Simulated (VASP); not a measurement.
# NbB2 (P6/mmm) in VASP: single point with LDA

Aim: the single point of NbB2 with LDA.

Everything below comes from runs of VASP 6.6.1. Logs are shortened: lines on timing, memory, paths and dates and some standing lists are left out, and cuts for length are marked.

### Step 1. Starting point

It takes space group P6/mmm (No. 191, hexagonal). Conventional cell: a = 3.110 Å, b = 3.110 Å, c = 3.270 Å, α = 90.00°, β = 90.00°, γ = 120.00°. Nb (site symmetry 6/mmm) is surrounded by 12 B at 2.43 Å. B (site symmetry -6m2) is surrounded by 3 B at 1.80 Å.

### Step 2. Single point, LDA

INCAR reads:

```
  ALGO = Normal
  EDIFF = 1E-6
  ENCUT = 520
  ISIF = 2
  ISMEAR = -1
  LASPH = True
  LCHARG = True
  LELF = True
  LREAL = False
  LVHAR = True
  LWAVE = False
  NBANDS = 16
  NELM = 80
  PREC = Accurate
  SIGMA = 0.08
```

KPOINTS reads:

```
k-points
0
Gamma
  12 12 10
```

POSCAR reads:

```
NbB2
1.0
    3.1100000000      0.0000000000      0.0000000000
   -1.5550000000      2.6933390058      0.0000000000
    0.0000000000      0.0000000000      3.2700000000
Nb B
1 2
Direct
    0.0000000000      0.0000000000      0.0000000000
    0.3333333333      0.6666666667      0.5000000000
    0.6666666667      0.3333333333      0.5000000000
```

Potentials or basis: VASP PAW LDA potentials, release 64 (Nb_sv, B).

On the command line:

```bash
$ cat potpaw_LDA.64/Nb_sv/POTCAR potpaw_LDA.64/B/POTCAR > POTCAR
$ mpirun -np 1 vasp_std > vasp.out
```

OUTCAR:

```text
EDIFF = 1E-6
   ENCUT = 520
   ISIF = 2
   ISMEAR = -1
   LASPH = True
   LREAL = False
   NELM = 80
   PREC = Accurate

 ion  position               nearest neighbor table
   1  0.000  0.000  0.000-   2 2.43   3 2.43   2 2.43   3 2.43   3 2.43   3 2.43   2 2.43   2 2.43
                             3 2.43   3 2.43   2 2.43   2 2.43
   2  0.333  0.667  0.500-   3 1.80   3 1.80   3 1.80   1 2.43   1 2.43   1 2.43   1 2.43   1 2.43
                             1 2.43
   3  0.667  0.333  0.500-   2 1.80   2 1.80   2 1.80   1 2.43   1 2.43   1 2.43   1 2.43   1 2.43
                             1 2.43

  LATTYP: Found a hexagonal cell.
 ALAT       =     3.1100000000
 C/A-ratio  =     1.0514469453

  Lattice vectors:

 A1 = (   3.1100000000,   0.0000000000,   0.0000000000)
 A2 = (  -1.5550000000,   2.6933390058,   0.0000000000)
 A3 = (   0.0000000000,   0.0000000000,   3.2700000000)

Analysis of symmetry for initial positions (statically):
=====================================================================
 Subroutine PRICEL returns:
 Original cell was already a primitive cell.

 Routine SETGRP: Setting up the symmetry group for a
 hexagonal supercell.

 Subroutine GETGRP returns: Found 24 space group operations
 (whereof 24 operations were pure point group operations)
 out of a pool of 24 trial point group operations.

The static configuration has the point symmetry D_6h.

Analysis of symmetry for dynamics (positions and initial velocities):
=====================================================================
 Subroutine PRICEL returns:
 Original cell was already a primitive cell.

 Routine SETGRP: Setting up the symmetry group for a
 hexagonal supercell.

 Subroutine GETGRP returns: Found 24 space group operations
 (whereof 24 operations were pure point group operations)
 out of a pool of 24 trial point group operations.

The dynamic configuration has the point symmetry D_6h.

 Subroutine INISYM returns: Found 24 space group operations
 (whereof 24 operations are pure point group operations),
 and found     1 'primitive' translations

----------------------------------------------------------------------------------------

                                     Primitive cell

  volume of cell :      27.3904

  direct lattice vectors                    reciprocal lattice vectors
     3.110000000  0.000000000  0.000000000     0.321543408  0.185643173  0.000000000
    -1.555000000  2.693339006  0.000000000     0.000000000  0.371286347  0.000000000
     0.000000000  0.000000000  3.270000000     0.000000000  0.000000000  0.305810398

  length of vectors
     3.110000000  3.110000000  3.270000000     0.371286347  0.371286347  0.305810398

  position of ions in fractional coordinates (direct lattice)
     0.000000000  0.000000000  0.000000000
     0.333333333  0.666666667  0.500000000
     0.666666667  0.333333333  0.500000000

  ion indices of the primitive-cell ions
   primitive index   ion index
                 1           1
                 2           2
                 3           3

----------------------------------------------------------------------------------------

 KPOINTS: k-points

Automatic generation of k-mesh.
 Grid dimensions read from file:
 generate k-points for:   12   12   10

 Generating k-lattice:

  Cartesian coordinates                     Fractional coordinates (reciprocal lattice)
     0.026795284  0.015470264  0.000000000     0.083333333 -0.000000000  0.000000000
     0.000000000  0.030940529  0.000000000     0.000000000  0.083333333  0.000000000
     0.000000000  0.000000000  0.030581040     0.000000000  0.000000000  0.100000000

  Length of vectors
     0.030940529  0.030940529  0.030581040

  Shift w.r.t. Gamma in fractional coordinates (k-lattice)
     0.000000000  0.000000000  0.000000000

 Subroutine IBZKPT returns following result:
 ===========================================

 Found    114 irreducible k-points:

 Following reciprocal coordinates:
            Coordinates               Weight
  0.000000  0.000000  0.000000      1.000000
  0.083333 -0.000000  0.000000      6.000000
  0.166667 -0.000000  0.000000      6.000000
  0.250000 -0.000000  0.000000      6.000000
  0.333333 -0.000000  0.000000      6.000000
  0.416667 -0.000000  0.000000      6.000000
[... 16 lines left out ...]
  0.250000 -0.000000  0.100000     12.000000
  0.333333 -0.000000  0.100000     12.000000
 [... further k-points ...]
   k-points           NKPTS =    114   k-points in BZ     NKDIM =    114   number of bands    NBANDS=     16
   number of dos      NEDOS =    301   number of ions     NIONS =      3
   total plane-waves  NPLWV =  13824
   dimension x,y,z NGX =    24 NGY =   24 NGZ =   24
   dimension x,y,z NGXF=    48 NGYF=   48 NGZF=   48
   ions per type =               1   2
   NGX,Y,Z   is equivalent  to a cutoff of  12.83, 12.83, 12.20 a.u.
   NGXF,Y,Z  is equivalent  to a cutoff of  25.66, 25.66, 24.40 a.u.
 SYSTEM =  unknown system
   PREC   = accura    normal or accurate (medium, high low for compatibility)
   ISTART =      0    job   : 0-new  1-cont  2-samecut
   ICHARG =      2    charge: 1-file 2-atom 10-const
   ISPIN  =      1    spin polarized calculation?
   LNONCOLLINEAR =      F non collinear calculations
   LSORBIT =      F    spin-orbit coupling
   LASPH  =      T    aspherical Exc in radial PAW
   ENCUT  =  520.0 eV  38.22 Ry    6.18 a.u.   5.78  5.78  6.08*2*pi/ulx,y,z
   NELM   =     80;   NELMIN=  2; NELMDL= -5     # of ELM steps
   EDIFF  = 0.1E-05   stopping-criterion for ELM
   LREAL  =      F    real-space projection
   EDIFFG = 0.1E-04   stopping-criterion for IOM
   NSW    =      0    number of steps for IOM
   IBRION =     -1    ionic relax: 0-MD 1-quasi-New 2-CG
   NFREE  =      0    steps in history (QN), initial steepest desc. (CG)
   ISIF   =      2    stress and relaxation
   ISYM   =      2    0-nonsym 1-usesym 2-fastsym
   POTIM  = 0.5000    time-step for ionic-motion
   TEBEG  =    0.0;   TEEND  =   0.0 temperature during run
   PSTRESS=    0.0 pullay stress
   NELECT =      19.0000    total number of electrons
   NUPDOWN=      -1.0000    fix difference up-down
   EMIN   =  10.00;   EMAX   =-10.00  energy-range for DOS
   EFERMI =   0.00;   METHOD = LEGACY
   ISMEAR =    -1;   SIGMA  =   0.08  broadening in eV -4-tet -1-fermi 0-gaus
   EFERMI_NEDOS =   21; number of points for ismear=-14 and -15
   IALGO  =     38    algorithm
   IMIX   =      4    mixing-type and parameters
     AMIX     =   0.40;   BMIX     =  1.00
     AMIX_MAG =   1.60;   BMIX_MAG =  1.00
  volume/ion in A,a.u.               =       9.13        61.61
  Fermi-wavevector in a.u.,A,eV,Ry     =   1.449193  2.738578 28.574427  2.100161
  Thomas-Fermi vector in A             =   2.566948
   LORBIT       =      0    0 simple, 1 ext, 2 COOP (PROOUT), +10 PAW based schemes
   GGA     = CA    functional components
   LHFCALC =     F    Hartree Fock is set to
   AEXX    =    0.0000 exact exchange contribution
   IVDW    =     0    specifies the selected vdW correction
   LEPSILON=     F    determine dielectric tensor
   LRPA    =     F    only Hartree local field effects (RPA)
 non-spin polarized calculation
  energy-cutoff  :      520.00
  volume of cell :       27.39
 maximum number of plane-waves:       752
 NGX is ok and might be reduce to    24
   NGX = 11   NGY = 11   NGZ = 13

 number of electron      18.9999999 magnetization

 Free energy of the ion-electron system (eV)
  ---------------------------------------------------
  ext. energy  EPLUGINS =         0.00000000
  ---------------------------------------------------
  free energy    TOTEN  =       -28.55145918 eV

  energy without entropy =      -28.53091422  energy(sigma->0) =      -28.54118670

 E-fermi :  12.6534     XC(G=0): -13.2672

 val. band max:       12.6106288827   @ k =   0.1667  -0.0000   0.3000
 cond. band min:      12.6539947315   @ k =   0.3333   0.0833   0.2000
 fundamental gap:      0.0433658488
 Fermi energy:        12.6534058081

 k-point     1 :       0.0000    0.0000    0.0000
  band No.  band energies     occupation
      1     -42.7834      2.00000
      2     -19.1179      2.00000
      3     -18.6978      2.00000
      4     -18.6978      2.00000
      5      -1.5351      2.00000
      6       8.1715      2.00000
[... 8 lines left out ...]
     15      16.8321      0.00000
     16      16.8958      0.00000

 k-point     2 :       0.0833   -0.0000    0.0000
  band No.  band energies     occupation
      1     -42.7775      2.00000
      2     -19.1095      2.00000
      3     -18.7503      2.00000
      4     -18.7096      2.00000
      5      -1.3925      2.00000
      6       7.8264      2.00000
[... 8 lines left out ...]
     15      17.6051      0.00000
     16      17.8765      0.00000

 k-point     3 :       0.1667   -0.0000    0.0000
  band No.  band energies     occupation
      1     -42.7614      2.00000
      2     -19.0863      2.00000
      3     -18.8917      2.00000
      4     -18.7417      2.00000
      5      -0.9803      2.00000
      6       6.9818      2.00000
[... 8 lines left out ...]
     15      18.8173      0.00000
     16      18.9150      0.00000

 k-point     4 :       0.2500   -0.0000    0.0000
  band No.  band energies     occupation
      1     -42.7393      2.00000
      2     -19.0800      2.00000
      3     -19.0544      2.00000
      4     -18.7851      2.00000
      5      -0.3390      2.00000
      6       5.9283      2.00000
[... 8 lines left out ...]
     15      18.8304      0.00000
     16      20.6738      0.00000
[... 324 lines left out ...]
 k-point    22 :       0.1667   -0.0000    0.1000
  band No.  band energies     occupation
      1     -42.7588      2.00000
      2     -19.1259      2.00000
      3     -18.8873      2.00000
      4     -18.7380      2.00000
      5      -0.8313      2.00000
      6       7.0141      2.00000
[... 8 lines left out ...]
     15      18.6498      0.00000
     16      19.5934      0.00000

 k-point    23 :       0.2500   -0.0000    0.1000
  band No.  band energies     occupation
      1     -42.7367      2.00000
      2     -19.0957      2.00000
      3     -19.0718      2.00000
      4     -18.7812      2.00000
      5      -0.2133      2.00000
      6       5.8988      2.00000
[... 8 lines left out ...]
     15      19.3663      0.00000
     16      20.8830      0.00000

 k-point    24 :       0.3333   -0.0000    0.1000
  band No.  band energies     occupation
      1     -42.7145      2.00000
      2     -19.2575      2.00000
      3     -19.0590      2.00000
      4     -18.8240      2.00000
      5       0.5751      2.00000
      6       4.7480      2.00000
[... 8 lines left out ...]
     15      19.4063      0.00000
     16      22.3920      0.00000

 [... further k-points ...]
[... 5 lines left out ...]
  --------------------------------------------------------------------------------------
  -------------------------------------------------------------------------------------
  Total       -1.4004637     -1.4004637     -0.5788093      0.0000000      0.0000000      0.0000000
  in kB      -81.9187426    -81.9187426    -33.8568808      0.0000000      0.0000000      0.0000000
  external PRESSURE =     -65.8981220 kB  Pullay stress =       0.0000000 kB

 VOLUME and BASIS-vectors are now :
 -----------------------------------------------------------------------------
  energy-cutoff  :      520.00
  volume of cell :       27.39
      direct lattice vectors                 reciprocal lattice vectors
     3.110000000  0.000000000  0.000000000     0.321543408  0.185643173  0.000000000
    -1.555000000  2.693339006  0.000000000     0.000000000  0.371286347  0.000000000
     0.000000000  0.000000000  3.270000000     0.000000000  0.000000000  0.305810398

 POSITION                                       TOTAL-FORCE (eV/Angst)
 -----------------------------------------------------------------------------------
      0.00000      0.00000      0.00000         0.000000      0.000000      0.000000
     -0.00000      1.79556      1.63500         0.000000     -0.000000     -0.000000
      1.55500      0.89778      1.63500        -0.000000      0.000000      0.000000
 -----------------------------------------------------------------------------------
    total drift:                               -0.000000      0.000000      0.000000

  FREE ENERGIE OF THE ION-ELECTRON SYSTEM (eV)
  ---------------------------------------------------
  free  energy   TOTEN  =       -28.5514591817 eV

  energy  without entropy=      -28.5309142169  energy(sigma->0) =      -28.54118670
```

It took 25 s on 1 thread of AMD EPYC 9R45 (Zen 5), shared host; peak memory 0.13 GiB.

Results:

```
Free energy            : -28.5515 eV
Pressure               : -6.6 GPa
Band gap on the k mesh : none (metal or under the smearing width)
```

Stress tensor (GPa, compression positive):
```
-8.19  0.00  0.00
 0.00 -8.19  0.00
 0.00  0.00 -3.39
```
